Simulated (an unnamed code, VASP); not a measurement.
**BaSn2 in two plane-wave programs**

Aim: how closely do two programs agree when they are given the same cell, functional and k mesh? The cell is taken from a series of VASP runs on this material, whose earlier steps may have relaxed, scaled or displaced it; both programs get it as it stands.

Program: the unnamed code. Level of theory: plane waves, with VASP 6.6.1 beside it; relaxation of cell and atoms at PBEsol with D3(BJ). Results are calculated unless marked as measured.

## (1) The structure

It takes space group P-3m1 (No. 164, trigonal). Conventional cell: a = 4.640 Å, b = 4.640 Å, c = 5.310 Å, α = 90.00°, β = 90.00°, γ = 120.00°. Nearest to Ba lie 6 Sn at 3.40 Å. Sn has 3 Sn at 2.90 Å and 3 Ba at 3.40 Å nearest. Farther neighbours are not listed.

## (2) VASP: relaxation of cell and atoms, PBEsol with D3(BJ)

The relaxed volume is the usual yardstick between codes: its relative difference is about their pressure difference at one cell divided by the bulk modulus.

Lines of VASP's logs that name or quote its potential files are left out.

The input, INCAR:

```
SYSTEM = BaSn2
PREC = Accurate
ENCUT = 450
EDIFF = 1E-06
NELM = 100
ISMEAR = 1
SIGMA = 0.15
LREAL = .FALSE.
ALGO = Normal
GGA = PS
IVDW = 12
NBANDS = 25
LORBIT = 11
LWAVE = .FALSE.
LCHARG = .FALSE.
KPAR = 2
IBRION = 2
NSW = 50
ISIF = 3
EDIFFG = -0.004
```

The input, POSCAR:

```
BaSn2
1.0
    4.6403345260      0.0000000000      0.0000000000
   -2.3201672630      4.0186475815      0.0000000000
    0.0000000000      0.0000000000      5.3099047809
Ba Sn
1 2
Direct
    0.0000000000      0.0000000000      0.5000000000
    0.3333333333      0.6666666667      0.1054589947
    0.6666666667      0.3333333333      0.8945410053
```

The input, KPOINTS:

```
Automatic mesh
0
Gamma
10 10 6
0 0 0
```

The projector-augmented-wave data sets are Ba_sv and Sn_d (PBE family, release 64).

The run is started by

```sh
mpirun -np 2 vasp_std
```

Numbers of over 12 decimals in the logs are rounded to 6 here.

The log of the run:

```text
[banner, memory and clock lines left out]
running    2 mpi-ranks, on    1 nodes
 distrk:  each k-point on    1 cores,    2 groups
 distr:  one band on    1 cores,    1 groups

 POSCAR found type information on POSCAR BaSn
 POSCAR found :  2 types and       3 ions
|                                                                             |
|               ----> ADVICE to this user running VASP <----                  |
|                                                                             |
|     You enforced a specific xc type in the INCAR file but a different       |
|     [... a line on the potential file left out ...]
|     I HOPE YOU KNOW WHAT YOU ARE DOING!                                     |
|                                                                             |

 LDA part: xc-table for (Slater+PW92), standard interpolation
 POSCAR, INCAR and KPOINTS ok, starting setup
 FFT: planning ... GRIDC
 FFT: planning ... GRID_SOFT
 FFT: planning ... GRID
 WAVECAR not read
 entering main loop
       N       E                     dE             d eps       ncg     rms          rms(c)
DAV:   1     0.341577595063E+03    0.34158E+03   -0.17680E+04  3625   0.182E+03
DAV:   2     0.282334357479E+02   -0.31334E+03   -0.30693E+03  3728   0.448E+02
DAV:   3    -0.111534309731E+02   -0.39387E+02   -0.38957E+02  5259   0.156E+02
DAV:   4    -0.125865384293E+02   -0.14331E+01   -0.14307E+01  4745   0.303E+01
DAV:   5    -0.126318906241E+02   -0.45352E-01   -0.45341E-01  5388   0.435E+00    0.499E+00
DAV:   6    -0.125061410746E+02    0.12575E+00   -0.16616E-01  4526   0.403E+00    0.281E+00
DAV:   7    -0.124691392571E+02    0.37002E-01   -0.16683E-01  5070   0.324E+00    0.438E-01
DAV:   8    -0.124683428536E+02    0.79640E-03   -0.18429E-02  4357   0.108E+00    0.166E-01
DAV:   9    -0.124684530797E+02   -0.11023E-03   -0.12250E-03  4824   0.248E-01    0.570E-02
DAV:  10    -0.124684651021E+02   -0.12022E-04   -0.11146E-04  5040   0.772E-02    0.115E-02
DAV:  11    -0.124684664788E+02   -0.13767E-05   -0.77005E-06  3466   0.182E-02    0.669E-03
DAV:  12    -0.124684655866E+02    0.89225E-06   -0.51181E-06  4031   0.147E-02
   1 F= -.13585434E+02 E0= -.13585716E+02  d E =-.135854E+02
[...]
2 F= -.13585439E+02 E0= -.13585721E+02  d E =-.432975E-05
[...]
3 F= -.13585441E+02 E0= -.13585724E+02  d E =-.681796E-05
 curvature:  -2.66 expect dE=-0.388E-04 dE for cont linesearch -0.492E-05
 ZBRENT: interpolating
 opt :   2.6950  next Energy=   -13.585443 (dE=-0.862E-05)
 bond charge predicted
       N       E                     dE             d eps       ncg     rms          rms(c)
DAV:   1    -0.124692592895E+02    0.30728E-03   -0.15282E-03  4268   0.397E-01    0.380E-02
DAV:   2    -0.124692208939E+02    0.38396E-04   -0.10897E-04  4431   0.135E-01    0.190E-02
DAV:   3    -0.124692088986E+02    0.11995E-04   -0.33055E-05  4704   0.712E-02    0.426E-03
DAV:   4    -0.124692094711E+02   -0.57257E-06   -0.44071E-06  3770   0.177E-02
   4 F= -.13585441E+02 E0= -.13585724E+02  d E =-.687014E-05
 curvature:  -0.98 expect dE=-0.233E-06 dE for cont linesearch -0.115E-06
 trial: gam=-0.11055 g(F)=  0.166E-06 g(S)=  0.727E-07 ort = 0.697E-06 (trialstep = 0.134E+01)
 search vector abs. value=  0.135E-06
 reached required accuracy - stopping structural energy minimisation
```

OUTCAR, selected parts (step 2):

```text
ion  position               nearest neighbor table
   1  0.000  0.000  0.500-   2 3.40   3 3.40   2 3.40   3 3.40   3 3.40   2 3.40   2 4.18   3 4.18
                             3 4.18   2 4.18   2 4.18   3 4.18
   2  0.333  0.667  0.105-   3 2.90   3 2.90   3 2.90   1 3.40   1 3.40   1 3.40   1 4.18   1 4.18
                             1 4.18
   3  0.667  0.333  0.895-   2 2.90   2 2.90   2 2.90   1 3.40   1 3.40   1 3.40   1 4.18   1 4.18
                             1 4.18

  LATTYP: Found a hexagonal cell.
 ALAT       =     4.6403345260
 C/A-ratio  =     1.1442935312

 Subroutine GETGRP returns: Found 12 space group operations
 (whereof 12 operations were pure point group operations)

The static configuration has the point symmetry D_3d.

 Found     72 irreducible k-points:

   k-points           NKPTS =     72   k-points in BZ     NKDIM =     72   number of bands    NBANDS=     25

   dimension x,y,z NGX =    32 NGY =   32 NGZ =   40
   dimension x,y,z NGXF=    64 NGYF=   64 NGZF=   80

   ENCUT  =  450.0 eV  33.07 Ry    5.75 a.u.   8.03  8.03  9.18*2*pi/ulx,y,z

   NELECT =      38.0000    total number of electrons

 k-points in reciprocal lattice and weights: Automatic mesh
   0.00000000  0.00000000  0.00000000       0.002
   0.10000000 -0.00000000  0.00000000       0.010
   0.20000000 -0.00000000  0.00000000       0.010
   0.30000000 -0.00000000  0.00000000       0.010
   0.40000000  0.00000000  0.00000000       0.010
   0.50000000 -0.00000000  0.00000000       0.005
   0.10000000  0.10000000  0.00000000       0.010
   0.20000000  0.10000000  0.00000000       0.020
   0.30000000  0.10000000  0.00000000       0.020
[...]
0.40000000  0.20000000  0.50000000       0.010
   0.30000000  0.30000000  0.50000000       0.010

 Edisp (eV)   -1.11588

 average (electrostatic) potential at core
       1 -34.5535       2-101.2105       3-101.2105

 E-fermi :   5.5559

 k-point     1 :       0.0000    0.0000    0.0000
  band No.  band energies     occupation
    ...
     15      -4.4210      2.00000
     16       1.8120      2.00000
     17       4.0915      2.00000
     18       4.0915      2.00000
     19       4.1827      2.00000
     20       5.9034     -0.00505
     21       7.7280     -0.00000
     22       7.7280     -0.00000
     23       8.3336     -0.00000
     24       8.5140     -0.00000
    ...

 k-point     2 :       0.1000   -0.0000    0.0000
  band No.  band energies     occupation
    ...
     15      -4.3068      2.00000
     16       1.4755      2.00000
     17       3.9760      2.00000
     18       4.0413      2.00000
     19       4.3013      2.00000
     20       6.2302     -0.00000
     21       7.0634     -0.00000
     22       7.5954     -0.00000
     23       8.3474     -0.00000
     24       8.5273     -0.00000
    ...

 k-point     3 :       0.2000   -0.0000    0.0000
  band No.  band energies     occupation
    ...
     15      -3.9829      2.00000
     16       0.7234      2.00000
     17       3.6275      2.00000
     18       3.9074      2.00000
     19       4.5915      2.00000
     20       6.2685     -0.00000
     21       7.1479     -0.00000
     22       7.3996     -0.00000
     23       7.8150     -0.00000
     24       8.6294      0.00000
    ...

 Edisp (eV)   -1.11623

  Total       0.00038     0.00038     0.00206     0.00000     0.00000     0.00000
  in kB       0.00617     0.00617     0.03326     0.00000     0.00000     0.00000
  external pressure =        0.02 kB  Pullay stress =        0.00 kB

  energy-cutoff  :      450.00
  volume of cell :       99.08
      direct lattice vectors                 reciprocal lattice vectors
     4.640257338  0.000000000  0.000000000     0.215505289  0.124422037  0.000000000
    -2.320128669  4.018580735 -0.000000000     0.000000000  0.248844074  0.000000000
     0.000000000  0.000000000  5.313506910    -0.000000000  0.000000000  0.188199624

 POSITION                                       TOTAL-FORCE (eV/Angst)
 -----------------------------------------------------------------------------------
      0.00000      0.00000      2.65675         0.000000      0.000000      0.000000
     -0.00000      2.67905      0.56017         0.000000     -0.000000     -0.001311
      2.32013      1.33953      4.75334        -0.000000      0.000000      0.001311
 -----------------------------------------------------------------------------------
    total drift:                               -0.000000      0.000000      0.000000

  FREE ENERGIE OF THE ION-ELECTRON SYSTEM (eV)
  ---------------------------------------------------
  free  energy   TOTEN  =       -13.5854411771 eV

  energy  without entropy=      -13.5862896402  energy(sigma->0) =      -13.58572400

 reached required accuracy - stopping structural energy minimisation

 total charge
# of ion       s       p       d       tot
------------------------------------------
    1        2.011   5.566   0.396   7.972
    2        1.195   1.199   9.955  12.349
    3        1.195   1.199   9.955  12.349
--------------------------------------------------
tot          4.401   7.964  20.306  32.671

[... 3 further parts left out ...]
```

CONTCAR:

```
BaSn2
   1.00000000000000
     4.6402573377400413    0.0000000000000000    0.0000000000000000
    -2.3201286688700207    4.0185807345060054   -0.0000000000000000
     0.0000000000000000    0.0000000000000000    5.3135069098596173
  Ba              Sn
     1     2
Direct
     0.0000000000000000    0.0000000000000000    0.5000000000000000
     0.3333333332999970    0.6666666667000030    0.1054233288193759
     0.6666666667000030    0.3333333332999970    0.8945766711806240
```

Harder data sets than Ba_sv exist (the GW ones), and pressures, volumes and forces can shift noticeably with them. Dispersion corrections of this kind ignore metallic screening and tend to overbind metals. The run keeps the 12 symmetry operations of its start, so it cannot find a distortion of lower symmetry.

## (3) the unnamed code: relaxation of cell and atoms, PBEsol with D3(BJ)

The unnamed code runs on its default PAW (the set named soft_2) files.

The same cell, functional, mesh and smearing now go to the unnamed code, which takes its cutoff from its data sets.

The input, input.yaml:

```yaml
crystal:
  lattice:
    - [4.640334526, 0.0, 0.0]
    - [-2.320167263, 4.0186475815, 0.0]
    - [0.0, 0.0, 5.3099047809]
  atoms:
    - { symbol: Ba, position: [0.0, 0.0, 0.5] }
    - { symbol: Sn, position: [0.3333333333, 0.6666666667, 0.1054589947] }
    - { symbol: Sn, position: [0.6666666667, 0.3333333333, 0.8945410053] }
hamiltonian:
  xc: pbesol
  pseudopotentials: { kind: paw }
  dispersion: d3bj
kpoints:
  mp_grid: { grid: [10, 10, 6] }
scf:
  occupations: { method: methfessel_paxton, width: 0.15 }
relax:
  f_tol: 0.01
  max_steps: 60
  cell: { stress_tol: 0.05 }
output:
  forces: true
  stress: true
```

The run is started by

```sh
dft run input.yaml --threads 4 --pin off --max-ram 9216MiB --backend cpu --events-out ev --progress --plain --runs-dir out
```

The log of the run:

```text
Engine: dft, aarch64-unknown-linux-gnu
Pseudopotentials: kind: paw
Pseudopotential: Ba, paw, valence charge 10, recommended cutoff 420 eV (normal), Ba.paw
Pseudopotential: Sn, paw, valence charge 14, recommended cutoff 420 eV (normal), Sn.paw
Functional definition: PBEsol
  exchange = pbesol_x
  correlation = pbesol_c
Crystal: 3 atoms, lattice volume = 99.018 Å³
Basis set: ecut = 420 eV, 1907 PW (Γ), exchange–correlation on 64×64×72 points (8 copies of the dense FFT grid, shifted against one another)
Bands: 23, of which v1, the nominal top of the filled ones, is band 19 counted from 1 (18 counted from 0)
Symmetry: 12 space group operations
Space group: P-3m1 (ITA 164), of the structure as read, at distance tolerance 4.6e-5 Å
k-points: 72 of 600
Non-local potential: Ba, projectors of the file, l = 0: 3, l = 1: 2, l = 2: 2, l = 3: 2
Non-local potential: Sn, projectors of the file, l = 0: 2, l = 1: 2, l = 2: 2, l = 3: 2
PAW form: soft (Blöchl's): semilocal exchange-correlation on the pseudo side does not see the compensation charge
PAW frozen core: Ba, regenerated for the run's functional, and the local potential with it (the file was generated under x = pbe(κ = 0.804, μ = 0.219515), c = pbe(β = 0.066725))
PAW frozen core: Sn, regenerated for the run's functional, and the local potential with it (the file was generated under x = pbe(κ = 0.804, μ = 0.219515), c = pbe(β = 0.066725))
PAW one-centre angular grid: Ba, 194 points (default); XC on 64 Gauss nodes
PAW one-centre angular grid: Sn, 590 points (default); XC on 64 Gauss nodes
Initial density: superposition of atomic densities (neutral atoms: chi_scale 0, normalization atom), corrected by the library's trained network
Initial wavefunctions: pseudopotential atomic-orbital guess
Functional: x = pbesol(κ = 0.804, μ = 0.123457), c = pbesol(β = 0.046)
SCF iter   1: F=—  HF=-17765.170014 eV  |F-HF|=—  |Δ(HF+E_count)|=         —  Δρ=2.64e-3  dr2=1.24e-2  ethr=1.77e-3  ⟨swp⟩=7.4  Hψ=8674  notcnv=0
preconditioner: auto → Resta (q_TF=auto, 2.326 Å⁻¹)  ε∞=2.7  [insulator: Δε(μ)=0.137 eV  Ē_g=17.162 eV  σ=0.150 eV  W_gap=0.60  n_scr=20 (ndim 8)  ℏωp=22.4 eV  f_vac=0.000  D(μ)=0.19/eV (n_scr^D=0)  ε∞_Penn≈2.7]
SCF iter   2: F=—  HF=-17765.164769 eV  |F-HF|=—  |Δ(HF+E_count)|=   5.24e-3  S|Δr|=    0.00e0  Δρ=1.44e-3  dr2=2.75e-3  ethr=3.26e-5  ⟨swp⟩=2.1  Hψ=2676  notcnv=0
SCF iter   3: F=—  HF=-17765.164320 eV  |F-HF|=—  |Δ(HF+E_count)|=   4.49e-4  S|Δr|=    0.00e0  Δρ=3.74e-4  dr2=1.44e-4  ethr=7.24e-6  ⟨swp⟩=2.0  Hψ=2956  notcnv=0
SCF iter   4: F=—  HF=-17765.164238 eV  |F-HF|=—  |Δ(HF+E_count)|=   8.24e-5  S|Δr|=    0.00e0  Δρ=1.19e-4  dr2=1.52e-5  ethr=3.79e-7  ⟨swp⟩=2.0  Hψ=2955  notcnv=0
SCF iter   5: F=—  HF=-17765.164240 eV  |F-HF|=—  |Δ(HF+E_count)|=   1.95e-6  S|Δr|=    0.00e0  Δρ=4.41e-5  dr2=2.34e-6  ethr=3.99e-8  ⟨swp⟩=2.1  Hψ=2018  notcnv=0
SCF iter   6: F=—  HF=-17765.164240 eV  |F-HF|=—  |Δ(HF+E_count)|=   1.22e-7  S|Δr|=    0.00e0  Δρ=1.12e-5  dr2=1.22e-7  ethr=6.16e-9  ⟨swp⟩=2.0  Hψ=1990  notcnv=0
SCF iter   7: F=-17765.164240 eV  HF=-17765.164240 eV  |F-HF|=4.08e-9  |Δ(HF+E_count)|=   2.51e-8  S|Δr|=    0.00e0  Δρ=2.23e-6  dr2=4.01e-9  ethr=2.63e-10  ⟨swp⟩=5.0  Hψ=6336  notcnv=0
SCF 1 converged in 7 iterations: F = -17765.164240 eV  dr2 = 4.01e-9
  greatest PAW one-centre occupation: 0.991 electrons in one spin orbital (limit 2), on the Sn atom at site 2 (counted from 0), in its partial waves of l = 2
relax step   1: F+E_penalty+E_count = -17765.16423991 eV  Δ(F+E_penalty+E_count) = +0.000e0 eV  max|allowed force component| = 2.783e-2 eV/Å  Δτ_max = 0.0000 Å  P = -0.308 GPa  Ω = 99.018 Å³  (7 SCF iters, dr2 threshold 1.00e-7 eV, accepted)
[...]
relax step   2: F+E_penalty+E_count = -17765.16499669 eV  Δ(F+E_penalty+E_count) = -7.568e-4 eV  max|allowed force component| = 3.134e-2 eV/Å  Δτ_max = 0.0077 Å  P = +0.053 GPa  Ω = 98.146 Å³  energy of the carried Pulay correction = +9.150e-5 eV  (4 SCF iters, dr2 threshold 2.41e-7 eV, accepted)
[...]
relax step   3: F+E_penalty+E_count = -17765.16519710 eV  Δ(F+E_penalty+E_count) = -2.004e-4 eV  max|allowed force component| = 3.458e-3 eV/Å  Δτ_max = 0.0040 Å  P = +0.006 GPa  Ω = 98.242 Å³  energy of the carried Pulay correction = +8.143e-5 eV  (4 SCF iters, dr2 threshold 6.14e-8 eV, accepted)
[...]
relax step   4: F+E_penalty+E_count = -17765.16511430 eV  Δ(F+E_penalty+E_count) = +8.280e-5 eV  max|allowed force component| = 3.465e-3 eV/Å  Δτ_max = 0.0000 Å  P = +0.006 GPa  Ω = 98.242 Å³  stress off target by 3.97e-2 GPa  SCF on the basis re-selected at this cell (its energy is not comparable with the rows above)  (5 SCF iters)
basis re-selected at this cell: Δ(F+E_penalty+E_count) = +8.280e-5 eV, ΔP = +0.000 GPa vs the last step (what re-selecting the basis moved, of the pressure what is left beyond the Pulay correction that the steps carried, after the strain that the cell walked since its last selection, with what the two solves' SCF thresholds leave and, on support functions, any second-order correction that the steps lacked; it is no m [...]
SCF converged after 5 iterations
Stability not checked: this state was not tested for a lower state beside it, because cold or Methfessel-Paxton smearing, or corrected tetrahedra, fill the levels in a way that the test cannot read (fill_not_monotonic; see scf.lower_state_search)
Free energy (F): -17765.165114 eV
Harris-Foulkes:  -17765.165114 eV  (|F-HF|=3.64e-12)
Internal energy: -17765.165689 eV  (E = F + TS)
E sigma→0 (E₀):  -17765.165258 eV
Entropy (-TS):   0.000575 eV (0.192 meV/atom)
Fermi energy:    9.841079 eV
--- Per-component energies (eV) ---
  E_band       = -232.514828
  E_kinetic    = 546.558653
  E_local      = -2431.779493  (includes V_loc(G=0)·N_el)
  E_nonlocal   = -2.365979
  E_hartree    = 1367.521060
  E_xc         = -926.731212
  E_vxc        = -331.481046  (∫ρ·V_xc dr)
  E_paw        = -13271.870703  (= ΣΔE_a)
  E_vpaw       = -748.489108  (= ΣTr[D̂ρ^β])
  E_aug_tail   = -0.000003  (compensation charges beyond the density's cutoff)
  E_ewald      = -3046.092657
  E_disp       = -1.126468  (pairwise vdW)
  E_core_change = 0.721113  (= ΣΔE_core)
  E_smearing   = 0.000575  (= −TS)
  E_closure    = -0.000000  (closes the sum)
  Σ components = -17765.165114   (vs F -17765.165114, Δ=0.00e0)
--- Forces (eV/Å), atoms counted from 1 ---
  atom   1  Ba    -0.00000000     0.00000000     0.00000000
  atom   2  Sn    -0.00000000    -0.00000000     0.00346502
  atom   3  Sn     0.00000000     0.00000000    -0.00346502
  max |Σ_I F_I| component: 6.94e-18 eV/Å
--- Stress (GPa, compression-positive) ---
        0.028230       0.000000       0.000000
        0.000000       0.028230      -0.000000
       -0.000000      -0.000000      -0.039694
  P = ⅓ Tr σ = 0.0056 GPa (0.056 kbar)
--- Relaxed structure (3 steps of the walk, 3 accepted, 1 SCFs on fresh bases) ---
  F+E_penalty+E_count = -17765.16511430 eV   max|allowed force component| = 3.465e-3 eV/Å   (the final SCF, on the basis selected at the relaxed cell)
  cell:  # Å, volume = 98.2419 Å³
    - [4.630283, 0.0, 0.0]
    - [-2.315142, 4.009943, 0]
    - [0.0, 0, 5.291160]
  atoms:
    - { symbol: Ba, position: [0, 0, 0.500000] }
    - { symbol: Sn, position: [0.333333, 0.666667, 0.106165] }
    - { symbol: Sn, position: [0.666667, 0.333333, 0.893835] }
```

The job ended after 9.3 s (4 threads of Arm Neoverse V1, shared host; peak memory 0.5 GiB).

## (4) Comparison

Known differences besides the potentials themselves: both relaxations stop at a tolerance, which leaves soft axes loose, and VASP keeps its plane-wave basis; the cutoff is 420 eV in the unnamed code and 450 eV in VASP; the unnamed code makes its cores anew for this functional, VASP keeps those of its PBE data sets; VASP leaves aspherical gradient terms in its spheres out (LASPH is not set), the unnamed code keeps them; the unnamed code adds a Pulay correction to the stress that steers its cell, VASP none. Total energies have different zeros and are not compared.

Compared:

```
                                         quantity  unnamed  VASP  difference
                                      volume (Å³)   98.24  99.08     -0.85 %
edge a after relaxation, in the typed setting (Å)   4.630  4.640     -0.22 %
edge c after relaxation, in the typed setting (Å)   5.291  5.314     -0.42 %
```

The walks stopped with 0.01 GPa left in the unnamed code and 0.00 GPa in VASP; each walk ends within a tolerance, so the volume difference is uncertain by about these residues over the bulk modulus, most in soft cells.

## (5) Outcome

| Property | Result |
| --- | --- |
| difference in volume (relaxation of cell and atoms, PBEsol with D3(BJ)) | -0.85 % |

**Reading.** The difference in volume is -0.85 % (relaxation of cell and atoms, PBEsol with D3(BJ)), within the 1.2 % picked in this series as the mark of a large difference, as far as the stopping tolerances let one tell. How closely two codes agree says nothing of how well the functional describes the real material.

[Lines on the potential files, build, host, timing and source positions are cut from VASP's logs without a mark.]

[Logs are printed without paths, hosts, clocks, repeated set-up lines and the standing remarks that a program may print on its own settings, such as how far it seeks lower states.]

[Hosts, paths, dates, database ids (printed as entryN), source tags and the programs' standing remarks are cut or masked in the printed files.]
